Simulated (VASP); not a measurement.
# Sr2SeS (R-3m) in VASP: single point with PBEsol

Aim: the single point of Sr2SeS with PBEsol.

All numbers are computed with VASP 6.6.1; they aren't measurements. Logs are shortened: lines on timing, memory, paths and dates and some standing lists are left out, and cuts for length are marked.

### Step 1. The cell of the first run

It takes space group R-3m (No. 166, trigonal). Conventional cell: a = 4.299 Å, b = 4.299 Å, c = 21.086 Å, α = 90.00°, β = 90.00°, γ = 120.00°. Within 4.0 Å of Sr (site symmetry 3m) lie 3 S at 3.01 Å and 3 Se at 3.08 Å. Within 4.0 Å of Se (site symmetry -3m) lie 6 Sr at 3.08 Å. Within 4.0 Å of S (site symmetry -3m) lie 6 Sr at 3.01 Å.

### Step 2. Single point, PBEsol

The input, INCAR:

```
PREC = Accurate
ENCUT = 520
EDIFF = 1E-6
ISMEAR = -1
SIGMA = 0.1
LREAL = False
LASPH = True
NELM = 100
ALGO = Normal
ISIF = 2
LWAVE = False
LCHARG = True
GGA = PS
LELF = True
LVHAR = True
NBANDS = 24
```

The input, KPOINTS:

```
regular mesh
0
Gamma
  9 9 9
```

The input, POSCAR:

```
Sr2SeS
1.0
    2.1494733993      1.2409990457      7.0287674088
   -2.1494733993      1.2409990457      7.0287674088
    0.0000000000     -2.4819980914      7.0287674088
Sr Se S
2 1 1
Direct
    0.2471583623      0.2471583623      0.2471583623
    0.7528416377      0.7528416377      0.7528416377
    1.0000000000      0.0000000000      0.0000000000
    0.5000000000      0.5000000000      0.5000000000
```

Potentials or basis: VASP PAW PBE potentials, release 64 (Sr_sv, Se, S).

The run is started by

```sh
$ cat potpaw_PBE.64/Sr_sv/POTCAR potpaw_PBE.64/Se/POTCAR potpaw_PBE.64/S/POTCAR > POTCAR
$ mpirun -np 1 vasp_std > vasp.out
```

OUTCAR:

```text
PREC = Accurate
   ENCUT = 520
   EDIFF = 1E-6
   ISMEAR = -1
   LREAL = False
   LASPH = True
   NELM = 100
   ISIF = 2
   GGA = PS

 ion  position               nearest neighbor table
   1  0.247  0.247  0.247-   4 3.01   4 3.01   4 3.01   3 3.08   3 3.08   3 3.08   2 4.21   2 4.21
                             2 4.21   2 4.40   2 4.40   2 4.40
   2  0.753  0.753  0.753-   4 3.01   4 3.01   4 3.01   3 3.08   3 3.08   3 3.08   1 4.21   1 4.21
                             1 4.21   1 4.40   1 4.40   1 4.40
   3  0.000  0.000  0.000-   2 3.08   1 3.08   2 3.08   2 3.08   1 3.08   1 3.08
   4  0.500  0.500  0.500-   1 3.01   2 3.01   1 3.01   1 3.01   2 3.01   2 3.01

  LATTYP: Found a trigonal (rhomboedric) cell.
 ALAT       =     7.4541187147
 COS(alpha) =     0.8336964441

  Lattice vectors:

 A1 = (   2.1494733993,   1.2409990457,   7.0287674088)
 A2 = (  -2.1494733993,   1.2409990457,   7.0287674088)
 A3 = (   0.0000000000,  -2.4819980914,   7.0287674088)

Analysis of symmetry for initial positions (statically):
=====================================================================
 Subroutine PRICEL returns:
 Original cell was already a primitive cell.

 Routine SETGRP: Setting up the symmetry group for a
 trigonal (rhombohedral) supercell.

 Subroutine GETGRP returns: Found 12 space group operations
 (whereof 12 operations were pure point group operations)
 out of a pool of 12 trial point group operations.

The static configuration has the point symmetry D_3d.

Analysis of symmetry for dynamics (positions and initial velocities):
=====================================================================
 Subroutine PRICEL returns:
 Original cell was already a primitive cell.

 Routine SETGRP: Setting up the symmetry group for a
 trigonal (rhombohedral) supercell.

 Subroutine GETGRP returns: Found 12 space group operations
 (whereof 12 operations were pure point group operations)
 out of a pool of 12 trial point group operations.

The dynamic configuration has the point symmetry D_3d.

 Subroutine INISYM returns: Found 12 space group operations
 (whereof 12 operations are pure point group operations),
 and found     1 'primitive' translations

----------------------------------------------------------------------------------------

                                     Primitive cell

  volume of cell :     112.4952

  direct lattice vectors                    reciprocal lattice vectors
     2.149473399  1.240999046  7.028767409     0.232615114  0.134300399  0.047424152
    -2.149473399  1.240999046  7.028767409    -0.232615114  0.134300399  0.047424152
     0.000000000 -2.481998091  7.028767409     0.000000000 -0.268600797  0.047424152

  length of vectors
     7.454118715  7.454118715  7.454118715     0.272755272  0.272755272  0.272755272

  position of ions in fractional coordinates (direct lattice)
     0.247158362  0.247158362  0.247158362
     0.752841638  0.752841638  0.752841638
     0.000000000  0.000000000  0.000000000
     0.500000000  0.500000000  0.500000000

  ion indices of the primitive-cell ions
   primitive index   ion index
                 1           1
                 2           2
                 3           3
                 4           4

----------------------------------------------------------------------------------------

 KPOINTS: regular mesh

Automatic generation of k-mesh.
 Grid dimensions read from file:
 generate k-points for:    9    9    9

 Generating k-lattice:

  Cartesian coordinates                     Fractional coordinates (reciprocal lattice)
     0.025846124  0.014922267  0.005269350     0.111111111 -0.000000000 -0.000000000
    -0.025846124  0.014922267  0.005269350    -0.000000000  0.111111111 -0.000000000
     0.000000000 -0.029844533  0.005269350    -0.000000000 -0.000000000  0.111111111

  Length of vectors
     0.030306141  0.030306141  0.030306141

  Shift w.r.t. Gamma in fractional coordinates (k-lattice)
     0.000000000  0.000000000  0.000000000

 Subroutine IBZKPT returns following result:
 ===========================================

 Found     85 irreducible k-points:

 Following reciprocal coordinates:
            Coordinates               Weight
  0.000000  0.000000  0.000000      1.000000
  0.111111  0.000000  0.000000      6.000000
  0.222222 -0.000000  0.000000      6.000000
  0.333333 -0.000000  0.000000      6.000000
  0.444444 -0.000000  0.000000      6.000000
  0.111111  0.111111  0.000000      6.000000
[... 16 lines left out ...]
 -0.333333  0.333333  0.000000      6.000000
  0.444444  0.444444  0.000000      6.000000
 [... further k-points ...]
   k-points           NKPTS =     85   k-points in BZ     NKDIM =     85   number of bands    NBANDS=     24
   number of dos      NEDOS =    301   number of ions     NIONS =      4
   total plane-waves  NPLWV = 175616
   dimension x,y,z NGX =    56 NGY =   56 NGZ =   56
   dimension x,y,z NGXF=   112 NGYF=  112 NGZF=  112
   ions per type =               2   1   1
   NGX,Y,Z   is equivalent  to a cutoff of  12.49, 12.49, 12.49 a.u.
   NGXF,Y,Z  is equivalent  to a cutoff of  24.98, 24.98, 24.98 a.u.
 SYSTEM =  unknown system
   PREC   = accura    normal or accurate (medium, high low for compatibility)
   ISTART =      0    job   : 0-new  1-cont  2-samecut
   ICHARG =      2    charge: 1-file 2-atom 10-const
   ISPIN  =      1    spin polarized calculation?
   LNONCOLLINEAR =      F non collinear calculations
   LSORBIT =      F    spin-orbit coupling
   LASPH  =      T    aspherical Exc in radial PAW
   ENCUT  =  520.0 eV  38.22 Ry    6.18 a.u.  13.86 13.86 13.86*2*pi/ulx,y,z
   NELM   =    100;   NELMIN=  2; NELMDL= -5     # of ELM steps
   EDIFF  = 0.1E-05   stopping-criterion for ELM
   LREAL  =      F    real-space projection
   EDIFFG = 0.1E-04   stopping-criterion for IOM
   NSW    =      0    number of steps for IOM
   IBRION =     -1    ionic relax: 0-MD 1-quasi-New 2-CG
   NFREE  =      0    steps in history (QN), initial steepest desc. (CG)
   ISIF   =      2    stress and relaxation
   ISYM   =      2    0-nonsym 1-usesym 2-fastsym
   POTIM  = 0.5000    time-step for ionic-motion
   TEBEG  =    0.0;   TEEND  =   0.0 temperature during run
   PSTRESS=    0.0 pullay stress
   NELECT =      32.0000    total number of electrons
   NUPDOWN=      -1.0000    fix difference up-down
   EMIN   =  10.00;   EMAX   =-10.00  energy-range for DOS
   EFERMI =   0.00;   METHOD = LEGACY
   ISMEAR =    -1;   SIGMA  =   0.10  broadening in eV -4-tet -1-fermi 0-gaus
   EFERMI_NEDOS =   21; number of points for ismear=-14 and -15
   IALGO  =     38    algorithm
   IMIX   =      4    mixing-type and parameters
     AMIX     =   0.40;   BMIX     =  1.00
     AMIX_MAG =   1.60;   BMIX_MAG =  1.00
  volume/ion in A,a.u.               =      28.12       189.79
  Fermi-wavevector in a.u.,A,eV,Ry     =   1.076664  2.034600 15.771945  1.159205
  Thomas-Fermi vector in A             =   2.212555
   LORBIT       =      0    0 simple, 1 ext, 2 COOP (PROOUT), +10 PAW based schemes
   GGA     = PS    functional components
   LHFCALC =     F    Hartree Fock is set to
   AEXX    =    0.0000 exact exchange contribution
   IVDW    =     0    specifies the selected vdW correction
   LEPSILON=     F    determine dielectric tensor
   LRPA    =     F    only Hartree local field effects (RPA)
 non-spin polarized calculation
  energy-cutoff  :      520.00
  volume of cell :      112.50
 maximum number of plane-waves:      3048
   NGX = 27   NGY = 27   NGZ = 27

 number of electron      31.9999999 magnetization

 Free energy of the ion-electron system (eV)
  ---------------------------------------------------
  ext. energy  EPLUGINS =         0.00000000
  ---------------------------------------------------
  free energy    TOTEN  =       -20.39889304 eV

  energy without entropy =      -20.39889001  energy(sigma->0) =      -20.39889152

 E-fermi :   2.9350     XC(G=0):  -9.1586

 val. band max:        1.8607589209   @ k =   0.0000   0.0000   0.0000
 cond. band min:       3.9697008795   @ k =  -0.4444  -0.4444   0.1111
 fundamental gap:      2.1089419587
 Fermi energy:         2.9350097228

 k-point     1 :       0.0000    0.0000    0.0000
  band No.  band energies     occupation
      1     -31.7536      2.00000
      2     -31.7362      2.00000
      3     -14.1323      2.00000
      4     -13.7657      2.00000
      5     -13.7657      2.00000
      6     -13.7449      2.00000
[... 16 lines left out ...]
     23       6.8162      0.00000
     24       7.9795      0.00000

 k-point     2 :       0.1111    0.0000    0.0000
  band No.  band energies     occupation
      1     -31.7518      2.00000
      2     -31.7355      2.00000
      3     -14.1086      2.00000
      4     -13.7908      2.00000
      5     -13.7846      2.00000
      6     -13.7709      2.00000
[... 16 lines left out ...]
     23       7.3618      0.00000
     24       7.6994      0.00000

 k-point     3 :       0.2222   -0.0000    0.0000
  band No.  band energies     occupation
      1     -31.7470      2.00000
      2     -31.7338      2.00000
      3     -14.0475      2.00000
      4     -13.8788      2.00000
      5     -13.8523      2.00000
      6     -13.7838      2.00000
[... 16 lines left out ...]
     23       7.4217      0.00000
     24       8.2778      0.00000
[... 514 lines left out ...]
 k-point    23 :      -0.3333    0.3333    0.0000
  band No.  band energies     occupation
      1     -31.7325      2.00000
      2     -31.7325      2.00000
      3     -14.0010      2.00000
      4     -13.9831      2.00000
      5     -13.9140      2.00000
      6     -13.8698      2.00000
[... 16 lines left out ...]
     23       8.7265      0.00000
     24       8.8906      0.00000

 k-point    24 :       0.4444    0.4444    0.0000
  band No.  band energies     occupation
      1     -31.7371      2.00000
      2     -31.7313      2.00000
      3     -14.1208      2.00000
      4     -13.9768      2.00000
      5     -13.8417      2.00000
      6     -13.8350      2.00000
[... 16 lines left out ...]
     23       8.3479      0.00000
     24       9.1895      0.00000

 [... further k-points ...]

------------------------ aborting loop because EDIFF is reached ----------------------------------------

  FORCE on cell =-STRESS in cart. coord.  units (eV):
  Direction    XX          YY          ZZ          XY          YZ          ZX
  --------------------------------------------------------------------------------------
  -------------------------------------------------------------------------------------
  Total        0.1490139      0.1490139      0.1495830      0.0000000      0.0000000      0.0000000
  in kB        2.1222839      2.1222839      2.1303887      0.0000000      0.0000000      0.0000000
  external PRESSURE =       2.1249855 kB  Pullay stress =       0.0000000 kB

 VOLUME and BASIS-vectors are now :
 -----------------------------------------------------------------------------
  energy-cutoff  :      520.00
  volume of cell :      112.50
      direct lattice vectors                 reciprocal lattice vectors
     2.149473399  1.240999046  7.028767409     0.232615114  0.134300399  0.047424152
    -2.149473399  1.240999046  7.028767409    -0.232615114  0.134300399  0.047424152
     0.000000000 -2.481998091  7.028767409     0.000000000 -0.268600797  0.047424152

 POSITION                                       TOTAL-FORCE (eV/Angst)
 -----------------------------------------------------------------------------------
      0.00000      0.00000      5.21166        -0.000000     -0.000000     -0.002897
      0.00000      0.00000     15.87465        -0.000000     -0.000000      0.002897
      0.00000      0.00000      0.00000        -0.000000     -0.000000     -0.000000
      0.00000      0.00000     10.54315         0.000000      0.000000      0.000000
 -----------------------------------------------------------------------------------
    total drift:                                0.000000      0.000000     -0.000000

  FREE ENERGIE OF THE ION-ELECTRON SYSTEM (eV)
  ---------------------------------------------------
  free  energy   TOTEN  =       -20.3988930370 eV

  energy  without entropy=      -20.3988900093  energy(sigma->0) =      -20.39889152
```

It took 5.2 min on 1 thread of Intel Xeon 6975P-C (Granite Rapids), shared host; peak memory 0.56 GiB.

What came out:

```
Free energy            : -20.3989 eV
Pressure               : 0.2 GPa
Band gap on the k mesh : 2.11 eV (least direct gap 2.64 eV)
```

Forces in eV/Å, atoms in the order of the input:
```
Sr   0.000  0.000 -0.003
Sr   0.000  0.000  0.003
Se   0.000  0.000  0.000
S    0.000  0.000  0.000
```

Levels at points of the mesh, in eV from the valence-band top:
```tsv
k point	band 14	band 15	band 16	band 17	band 18	band 19
(0.00, 0.00, 0.00)	-0.08	0.00	0.00	3.18	4.03	4.03
```

Caveat: the PAW data sets were made with another functional, which shifts forces and pressure a little. A k mesh can miss the band edges.
